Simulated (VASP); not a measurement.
# NiO2: X-ray absorption with a core hole, part 3 of 4

Aim: an X-ray absorption edge of NiO2 by the supercell core-hole method. The cell has space group P-3m1, a computed entry that need not be the common form of this compound. The start is a computed cell from the Materials Project.

VASP 6.6.1, plane waves and PAW; the level of theory is named at each step.

Still holding for the runs below: The magnetic state follows from one typed start and may not be the lowest.

So far. Step 3 (K edge, Wyckoff site O d, full hole): The smoothed xx curve reaches a tenth of its top at about 516 eV.

## 4. K edge, Wyckoff site O d, no hole

This step: supercell core-hole method, LDA, no hole, spin-polarised from an antiferromagnetic start, DFT+U (Ni d 5 eV); plane waves and PAW (O, Ni, O) (VASP 6.6.1).

With CLZ = 0 the final states feel no hole, which shows what the hole does. NBANDS covers the range above the edge.

INCAR

```
SYSTEM = NiO2
PREC = Accurate
ENCUT = 400
EDIFF = 1E-06
NELM = 100
ISMEAR = 0
SIGMA = 0.05
LREAL = .FALSE.
ALGO = Normal
GGA = CA
NBANDS = 120
ISPIN = 2
MAGMOM = 0 2 2 -2 -2 0 0 0 0 0 0 0
LDAU = .TRUE.
LDAUTYPE = 2
LDAUL = -1 2 -1
LDAUU = 0 5 0
LDAUJ = 0 0 0
LDAUPRINT = 1
LASPH = .TRUE.
LMAXMIX = 4
LWAVE = .FALSE.
LCHARG = .FALSE.
KPAR = 4
ICORELEVEL = 2
CLNT = 1
CLN = 1
CLL = 0
CLZ = 0
CH_LSPEC = .TRUE.
CH_NEDOS = 1500
CH_SIGMA = 0.5
```

POSCAR

```
NiO2
1.0
   -1.3993909325      2.4238161948      4.6182730000
    1.3993909325     -2.4238161948      4.6182730000
    5.5975637300      0.0000000000      0.0000000000
O Ni O
1 4 7
Direct
    0.9803138333      0.3136471667      0.6666666666
    0.7500000000      0.7500000000      0.5000000000
    0.2500000000      0.2500000000      0.0000000000
    0.2500000000      0.2500000000      0.5000000000
    0.7500000000      0.7500000000      0.0000000000
    0.4803138334      0.8136471666      0.1666666667
    0.4803138334      0.8136471667      0.6666666666
    0.9803138334      0.3136471667      0.1666666666
    0.5196861666      0.1863528334      0.3333333333
    0.0196861666      0.6863528334      0.8333333334
    0.0196861666      0.6863528334      0.3333333333
    0.5196861666      0.1863528333      0.8333333333
```

KPOINTS

```
Automatic mesh
0
Gamma
4 4 3
0 0 0
```

Potentials, in the order of the species: O, Ni and O (PBE family, release 64).

On the command line:

```console
mpirun -np 8 vasp_std
```

What it wrote:

```text
[banner, memory and clock lines left out]
running    8 mpi-ranks, on    1 nodes
 distrk:  each k-point on    2 cores,    4 groups
 distr:  one band on    1 cores,    2 groups

 POSCAR found type information on POSCAR O NiO
 POSCAR found :  3 types and      12 ions
 [... a notice as in an earlier step ...]

 [... a notice as in an earlier step ...]

 LDA part: xc-table for (Slater(with rela. corr.)+CA(PZ))
 , standard interpolation
 [... a notice as in an earlier step ...]

 POSCAR, INCAR and KPOINTS ok, starting setup
 FFT: planning ... GRIDC
 FFT: planning ... GRID_SOFT
 FFT: planning ... GRID
 WAVECAR not read
 entering main loop
       N       E                     dE             d eps       ncg     rms          rms(c)
DAV:   1     0.817559459617E+03    0.81756E+03   -0.26144E+04 12608   0.746E+02
DAV:   2     0.342348926670E+02   -0.78332E+03   -0.66503E+03 12496   0.234E+02
DAV:   3    -0.855828877536E+02   -0.11982E+03   -0.11086E+03 13984   0.967E+01
DAV:   4    -0.899507626588E+02   -0.43679E+01   -0.43310E+01 14392   0.193E+01
DAV:   5    -0.899917709723E+02   -0.41008E-01   -0.40993E-01 17312   0.176E+00    0.752E+01
DAV:   6    -0.106633623397E+03   -0.16642E+02   -0.65317E+01 17336   0.132E+02    0.121E+02
DAV:   7    -0.670907386505E+02    0.39543E+02   -0.32615E+01 15104   0.739E+01    0.394E+01
DAV:   8    -0.669885772390E+02    0.10216E+00   -0.59624E+00 15128   0.241E+01    0.129E+01
DAV:   9    -0.686478830071E+02   -0.16593E+01   -0.24076E+00 15928   0.996E+00    0.779E+00
DAV:  10    -0.695107664598E+02   -0.86288E+00   -0.86596E-01 15672   0.596E+00    0.439E+00
DAV:  11    -0.697671983337E+02   -0.25643E+00   -0.62886E-01 16408   0.625E+00    0.193E+00
DAV:  12    -0.698317890496E+02   -0.64591E-01   -0.45441E-01 14272   0.248E+00    0.986E-01
DAV:  13    -0.698366521885E+02   -0.48631E-02   -0.23248E-02 15144   0.108E+00    0.465E-01
DAV:  14    -0.698373511521E+02   -0.69896E-03   -0.75854E-03 15456   0.811E-01    0.366E-01
DAV:  15    -0.698374021752E+02   -0.51023E-04   -0.18242E-03 14344   0.466E-01    0.182E-01
DAV:  16    -0.698374618382E+02   -0.59663E-04   -0.64149E-04 14440   0.181E-01    0.108E-01
DAV:  17    -0.698374711844E+02   -0.93462E-05   -0.22570E-04 14600   0.875E-02    0.662E-02
DAV:  18    -0.698374851023E+02   -0.13918E-04   -0.34074E-05 14400   0.508E-02    0.332E-02
DAV:  19    -0.698374875788E+02   -0.24765E-05   -0.11657E-05 15936   0.185E-02    0.195E-02
DAV:  20    -0.698374882607E+02   -0.68184E-06   -0.41856E-06 12264   0.176E-02
   1 F= -.69837488E+02 E0= -.69837488E+02  d E =-.473765E-18  mag=    -0.0000
 Starting Core_Hole_Spec
 Ending Core_Hole_Spec
```

Wall time 72 s (8 MPI ranks of AMD EPYC 9R45, shared host); peak memory 2.2 GiB.

From OUTCAR (step 4):

```text
The static configuration has the point symmetry C_1h.

 Found     26 irreducible k-points:

   NELECT =      88.0000    total number of electrons

atom =   2  type =  2  l = 2

 onsite density matrix

spin component  1

  0.8480  0.0000  0.0000 -0.1816  0.0000
  0.0000  0.7588  0.0001 -0.0000 -0.1818
  0.0000  0.0001  0.9858  0.0000  0.0001
 -0.1816 -0.0000  0.0000  0.7590 -0.0000
  0.0000 -0.1818  0.0001 -0.0000  0.8478

spin component  2

  0.8479 -0.0000 -0.0000 -0.1817  0.0000
 -0.0000  0.7587  0.0001 -0.0000 -0.1818
 -0.0000  0.0001  0.9857 -0.0000  0.0001
 -0.1817 -0.0000 -0.0000  0.7589 -0.0000
  0.0000 -0.1818  0.0001 -0.0000  0.8478

 occupancies and eigenvectors

  o =  0.6161  v =  0.0000  0.0000  0.0000  0.0000  0.0000  0.0456  0.7845 -0.0002  0.0582  0.6156      0.0000  0.0000  0.0000  0.0000  0.0000  0.0000  0.0000  0.0000  0.0000  0.0000
  o =  0.6162  v =  0.0109  0.7866 -0.0002  0.0140  0.6173  0.0000  0.0000  0.0000  0.0000  0.0000      0.0000  0.0000  0.0000  0.0000  0.0000  0.0000  0.0000  0.0000  0.0000  0.0000
  o =  0.6164  v =  0.0000  0.0000  0.0000  0.0000  0.0000 -0.6156  0.0581 -0.0000 -0.7846  0.0457      0.0000  0.0000  0.0000  0.0000  0.0000  0.0000  0.0000  0.0000  0.0000  0.0000
  o =  0.6165  v = -0.6172  0.0139  0.0000 -0.7866  0.0110  0.0000  0.0000  0.0000  0.0000  0.0000      0.0000  0.0000  0.0000  0.0000  0.0000  0.0000  0.0000  0.0000  0.0000  0.0000
  o =  0.9857  v =  0.0000  0.0000  0.0000  0.0000  0.0000 -0.0001  0.0022  1.0000  0.0001 -0.0024      0.0000  0.0000  0.0000  0.0000  0.0000  0.0000  0.0000  0.0000  0.0000  0.0000
  o =  0.9858  v = -0.0011  0.0020  1.0000  0.0009 -0.0022  0.0000  0.0000  0.0000  0.0000  0.0000      0.0000  0.0000  0.0000  0.0000  0.0000  0.0000  0.0000  0.0000  0.0000  0.0000
  o =  0.9904  v =  0.0000  0.0000  0.0000  0.0000  0.0000 -0.0986  0.6125 -0.0033  0.0773 -0.7805      0.0000  0.0000  0.0000  0.0000  0.0000  0.0000  0.0000  0.0000  0.0000  0.0000
  o =  0.9904  v =  0.0000  0.0000  0.0000  0.0000  0.0000  0.7805  0.0774 -0.0003 -0.6124 -0.0986      0.0000  0.0000  0.0000  0.0000  0.0000  0.0000  0.0000  0.0000  0.0000  0.0000
  o =  0.9905  v =  0.1274  0.6092 -0.0026 -0.1000 -0.7763  0.0000  0.0000  0.0000  0.0000  0.0000      0.0000  0.0000  0.0000  0.0000  0.0000  0.0000  0.0000  0.0000  0.0000  0.0000
  o =  0.9905  v =  0.7763 -0.0999  0.0019 -0.6092  0.1274  0.0000  0.0000  0.0000  0.0000  0.0000      0.0000  0.0000  0.0000  0.0000  0.0000  0.0000  0.0000  0.0000  0.0000  0.0000

atom =   3  type =  2  l = 2

 onsite density matrix

spin component  1

  0.8480  0.0000  0.0000 -0.1816  0.0000
  0.0000  0.7589  0.0001 -0.0000 -0.1818
  0.0000  0.0001  0.9858  0.0000  0.0001
 -0.1816 -0.0000  0.0000  0.7590 -0.0000
  0.0000 -0.1818  0.0001 -0.0000  0.8478

spin component  2

  0.8479  0.0000  0.0000 -0.1817  0.0000
  0.0000  0.7587  0.0001 -0.0000 -0.1818
  0.0000  0.0001  0.9857 -0.0000  0.0001
 -0.1817 -0.0000 -0.0000  0.7589 -0.0000
  0.0000 -0.1818  0.0001 -0.0000  0.8478

 occupancies and eigenvectors

  o =  0.6161  v =  0.0000  0.0000  0.0000  0.0000  0.0000  0.0257  0.7860 -0.0002  0.0329  0.6168      0.0000  0.0000  0.0000  0.0000  0.0000  0.0000  0.0000  0.0000  0.0000  0.0000
  o =  0.6162  v =  0.0033 -0.7867  0.0002  0.0042 -0.6174  0.0000  0.0000  0.0000  0.0000  0.0000      0.0000  0.0000  0.0000  0.0000  0.0000  0.0000  0.0000  0.0000  0.0000  0.0000
  o =  0.6164  v =  0.0000  0.0000  0.0000  0.0000  0.0000 -0.6167  0.0328 -0.0000 -0.7861  0.0258      0.0000  0.0000  0.0000  0.0000  0.0000  0.0000  0.0000  0.0000  0.0000  0.0000
  o =  0.6165  v = -0.6173 -0.0042  0.0000 -0.7867 -0.0033  0.0000  0.0000  0.0000  0.0000  0.0000      0.0000  0.0000  0.0000  0.0000  0.0000  0.0000  0.0000  0.0000  0.0000  0.0000
  o =  0.9857  v =  0.0000  0.0000  0.0000  0.0000  0.0000 -0.0004  0.0022  1.0000  0.0003 -0.0024      0.0000  0.0000  0.0000  0.0000  0.0000  0.0000  0.0000  0.0000  0.0000  0.0000
  o =  0.9858  v = -0.0014  0.0018  1.0000  0.0011 -0.0019  0.0000  0.0000  0.0000  0.0000  0.0000      0.0000  0.0000  0.0000  0.0000  0.0000  0.0000  0.0000  0.0000  0.0000  0.0000
  o =  0.9904  v =  0.0000  0.0000  0.0000  0.0000  0.0000 -0.1189  0.6102 -0.0032  0.0932 -0.7777      0.0000  0.0000  0.0000  0.0000  0.0000  0.0000  0.0000  0.0000  0.0000  0.0000
  o =  0.9904  v =  0.0000  0.0000  0.0000  0.0000  0.0000  0.7777  0.0933  0.0001 -0.6102 -0.1188      0.0000  0.0000  0.0000  0.0000  0.0000  0.0000  0.0000  0.0000  0.0000  0.0000
  o =  0.9905  v = -0.1303 -0.6088  0.0022  0.1023  0.7758  0.0000  0.0000  0.0000  0.0000  0.0000      0.0000  0.0000  0.0000  0.0000  0.0000  0.0000  0.0000  0.0000  0.0000  0.0000
  o =  0.9905  v =  0.7759 -0.1022  0.0022 -0.6088  0.1303  0.0000  0.0000  0.0000  0.0000  0.0000      0.0000  0.0000  0.0000  0.0000  0.0000  0.0000  0.0000  0.0000  0.0000  0.0000

atom =   4  type =  2  l = 2

 onsite density matrix

spin component  1

  0.8479  0.0000 -0.0000 -0.1817  0.0000
  0.0000  0.7587  0.0001 -0.0000 -0.1818
 -0.0000  0.0001  0.9857 -0.0000  0.0001
 -0.1817 -0.0000 -0.0000  0.7589 -0.0000
  0.0000 -0.1818  0.0001 -0.0000  0.8477

spin component  2

 occupancies and eigenvectors

[...]
o =  0.9905  v =  0.0000  0.0000  0.0000  0.0000  0.0000  0.7788 -0.0872  0.0019 -0.6111  0.1112      0.0000  0.0000  0.0000  0.0000  0.0000  0.0000  0.0000  0.0000  0.0000  0.0000

atom =   5  type =  2  l = 2

 onsite density matrix

spin component  1

spin component  2

 occupancies and eigenvectors

  o =  0.6161  v = -0.0359 -0.7854  0.0002 -0.0459 -0.6163  0.0000  0.0000  0.0000  0.0000  0.0000      0.0000  0.0000  0.0000  0.0000  0.0000  0.0000  0.0000  0.0000  0.0000  0.0000
  o =  0.6162  v =  0.0000  0.0000  0.0000  0.0000  0.0000  0.0068  0.7866 -0.0002  0.0088  0.6173      0.0000  0.0000  0.0000  0.0000  0.0000  0.0000  0.0000  0.0000  0.0000  0.0000
  o =  0.6164  v =  0.6162 -0.0458  0.0000  0.7854 -0.0360  0.0000  0.0000  0.0000  0.0000  0.0000      0.0000  0.0000  0.0000  0.0000  0.0000  0.0000  0.0000  0.0000  0.0000  0.0000
  o =  0.6165  v =  0.0000  0.0000  0.0000  0.0000  0.0000 -0.6173  0.0087  0.0000 -0.7867  0.0069      0.0000  0.0000  0.0000  0.0000  0.0000  0.0000  0.0000  0.0000  0.0000  0.0000
  o =  0.9857  v =  0.0003 -0.0020 -1.0000 -0.0002  0.0022  0.0000  0.0000  0.0000  0.0000  0.0000      0.0000  0.0000  0.0000  0.0000  0.0000  0.0000  0.0000  0.0000  0.0000  0.0000
  o =  0.9858  v =  0.0000  0.0000  0.0000  0.0000  0.0000 -0.0010  0.0019  1.0000  0.0008 -0.0021      0.0000  0.0000  0.0000  0.0000  0.0000  0.0000  0.0000  0.0000  0.0000  0.0000
  o =  0.9904  v =  0.1191 -0.6102  0.0030 -0.0934  0.7776  0.0000  0.0000  0.0000  0.0000  0.0000      0.0000  0.0000  0.0000  0.0000  0.0000  0.0000  0.0000  0.0000  0.0000  0.0000
  o =  0.9904  v =  0.7777  0.0935 -0.0001 -0.6102 -0.1190  0.0000  0.0000  0.0000  0.0000  0.0000      0.0000  0.0000  0.0000  0.0000  0.0000  0.0000  0.0000  0.0000  0.0000  0.0000
  o =  0.9905  v =  0.0000  0.0000  0.0000  0.0000  0.0000  0.2763  0.5781 -0.0022 -0.2168 -0.7365      0.0000  0.0000  0.0000  0.0000  0.0000  0.0000  0.0000  0.0000  0.0000  0.0000
  o =  0.9905  v =  0.0000  0.0000  0.0000  0.0000  0.0000  0.7366 -0.2168  0.0022 -0.5780  0.2763      0.0000  0.0000  0.0000  0.0000  0.0000  0.0000  0.0000  0.0000  0.0000  0.0000

 the core state eigenenergies are
   1-  1s   -504.0970
   2-  1s  -8203.1684  2s   -973.2529  2p   -836.1240  3s   -101.4065  3p    -61.7413

   3-  1s  -8203.1675  2s   -973.2521  2p   -836.1231  3s   -101.4058  3p    -61.7407

   4-  1s  -8203.1672  2s   -973.2518  2p   -836.1228  3s   -101.4059  3p    -61.7408

   5-  1s  -8203.1669  2s   -973.2515  2p   -836.1225  3s   -101.4056  3p    -61.7405

   6-  1s   -504.0971
   7-  1s   -504.0972
   8-  1s   -504.0972
   9-  1s   -504.0972
  10-  1s   -504.0972
  11-  1s   -504.0971
  12-  1s   -504.0972

 E-fermi :   2.0422

 spin component 1
 k-point     1 :       0.0000    0.0000    0.0000
  band No.  band energies     occupation
    ...
     40       0.7243      1.00000
     41       0.7243      1.00000
     42       1.2069      1.00000
     43       1.2075      1.00000
     44       1.5295      1.00000
     45       3.5966      0.00000
     46       3.6346      0.00000
     47       3.6349      0.00000
     48       4.1278      0.00000
     49       4.1283      0.00000
    ...

 k-point     2 :       0.2500    0.0000    0.0000
  band No.  band energies     occupation
    ...
     40       0.8013      1.00000
     41       0.8953      1.00000
     42       0.9220      1.00000
     43       1.1589      1.00000
     44       1.6512      1.00000
     45       3.5164      0.00000
     46       3.5456      0.00000
     47       3.6283      0.00000
     48       3.8087      0.00000
     49       3.8842      0.00000
    ...

 k-point     3 :       0.5000    0.0000    0.0000
  band No.  band energies     occupation
    ...
     40       0.8582      1.00000
     41       1.0152      1.00000
     42       1.0153      1.00000
     43       1.2885      1.00000
     44       1.2885      1.00000
     45       3.3686      0.00000
     46       3.3686      0.00000
     47       3.4560      0.00000
     48       3.4560      0.00000
     49       3.7122      0.00000
    ...

 k-point     4 :       0.0000    0.2500    0.0000
  band No.  band energies     occupation
    ...
     40       0.8666      1.00000
     41       0.9699      1.00000
     42       1.1630      1.00000
     43       1.1918      1.00000
     44       1.6498      1.00000
     45       3.2357      0.00000
     46       3.4761      0.00000
     47       3.6786      0.00000
     48       3.7955      0.00000
     49       3.9073      0.00000
    ...

  Total      -21.0734931    -21.1109093    -16.2152327     -0.0146000      0.0019123     -0.0015832
  in kB     -269.4255545   -269.9039219   -207.3124767     -0.1866621      0.0244482     -0.0202414
  external PRESSURE =    -248.8806510 kB  Pullay stress =       0.0000000 kB

 POSITION                                       TOTAL-FORCE (eV/Angst)
 -----------------------------------------------------------------------------------
      2.79878      1.61588      5.97587        -0.000498      0.001477      1.118659
      2.79878      0.00000      6.92741         0.000047     -0.000025      0.000027
      0.00000      0.00000      2.30914         0.000016     -0.000006      0.000038
      2.79878      0.00000      2.30914        -0.000017      0.000034     -0.000012
      0.00000      0.00000      6.92741        -0.000039     -0.000000     -0.000026
      1.39939     -0.80794      5.97587        -0.000474      0.001539      1.118684
      4.19817     -0.80794      5.97587        -0.000469      0.001506      1.118643
     -0.00000      1.61588      5.97587        -0.000495      0.001497      1.118821
      1.39939      0.80794      3.26068         0.000477     -0.001481     -1.118647
      5.59756     -1.61588      3.26068         0.000449     -0.001515     -1.118666
      2.79878     -1.61588      3.26068         0.000506     -0.001514     -1.118698
      4.19817      0.80794      3.26068         0.000497     -0.001512     -1.118822
 -----------------------------------------------------------------------------------
    total drift:                                0.000021     -0.000021     -0.000027

  FREE ENERGIE OF THE ION-ELECTRON SYSTEM (eV)
  ---------------------------------------------------
  free  energy   TOTEN  =       -69.8374882607 eV

  energy  without entropy=      -69.8374882607  energy(sigma->0) =      -69.83748826

[... 8 parts as in an earlier step ...]

[... 8 further parts left out ...]
```

This step gave:

| Quantity | Value |
| --- | --- |
| free energy (TOTEN) | -69.8375 eV |
| Fermi energy | 2.042 eV |
| pressure | -24.89 GPa |

The imaginary dielectric function times 10^5 has structure finer than the step of the table below, so its rows give means over 2 eV, whole bins alone (the curve runs from 514 to 559 eV). Peaks (eV: height): xx 518.5: 133, 532.4: 68.1, 553.8: 23.2; yy 518.5: 134, 532.4: 68.7; zz 518.2: 134, 531.7: 53.3, 543.5: 21.5.

Smoothed further by a Gaussian, to a width of roughly 1 to 1.2 eV in all; heights scale with one over the cell volume; the energy axis is the program's own, and the fall at its high end is where NBANDS ends. The imaginary dielectric function times 10^5 by photon energy; means over each step:

```
photon energy (eV)      xx      yy     zz
               516   0.455   0.526   1.02
               518    76.4    76.2   82.2
               520    21.9    21.8   7.83
               522  7.6e-4  6.5e-4      0
               524  0.0975   0.132  0.132
               526    3.17    3.35   3.62
               528    14.1    14.2   13.3
               530    29.0    28.8   19.0
               532    56.4    56.4   42.3
               534    28.1    27.9   29.1
               536    11.7    11.7   23.9
               538    14.9    15.1   8.21
               540    11.8    11.6   5.78
               542    8.19    8.08   11.9
               544    5.96    6.40   18.2
               546    7.01    6.56   13.0
               548    5.68    5.73   10.2
               550    8.14    7.77   13.4
               552    12.6    14.5   8.99
               554    20.7    18.1   9.84
               556    2.95    3.26   1.57
```

The smoothed xx curve reaches a tenth of its top at about 517 eV.

(Continued in part 4 of 4.)

[Lines on the potential files, build, host, timing and source positions are cut from VASP's logs without a mark.]

[Logs are printed without paths, hosts, clocks, repeated set-up lines and the standing remarks that a program may print on its own settings, such as how far it seeks lower states.]

[Hosts, paths, dates, database ids (printed as entryN), source tags and the programs' standing remarks are cut or masked in the printed files.]
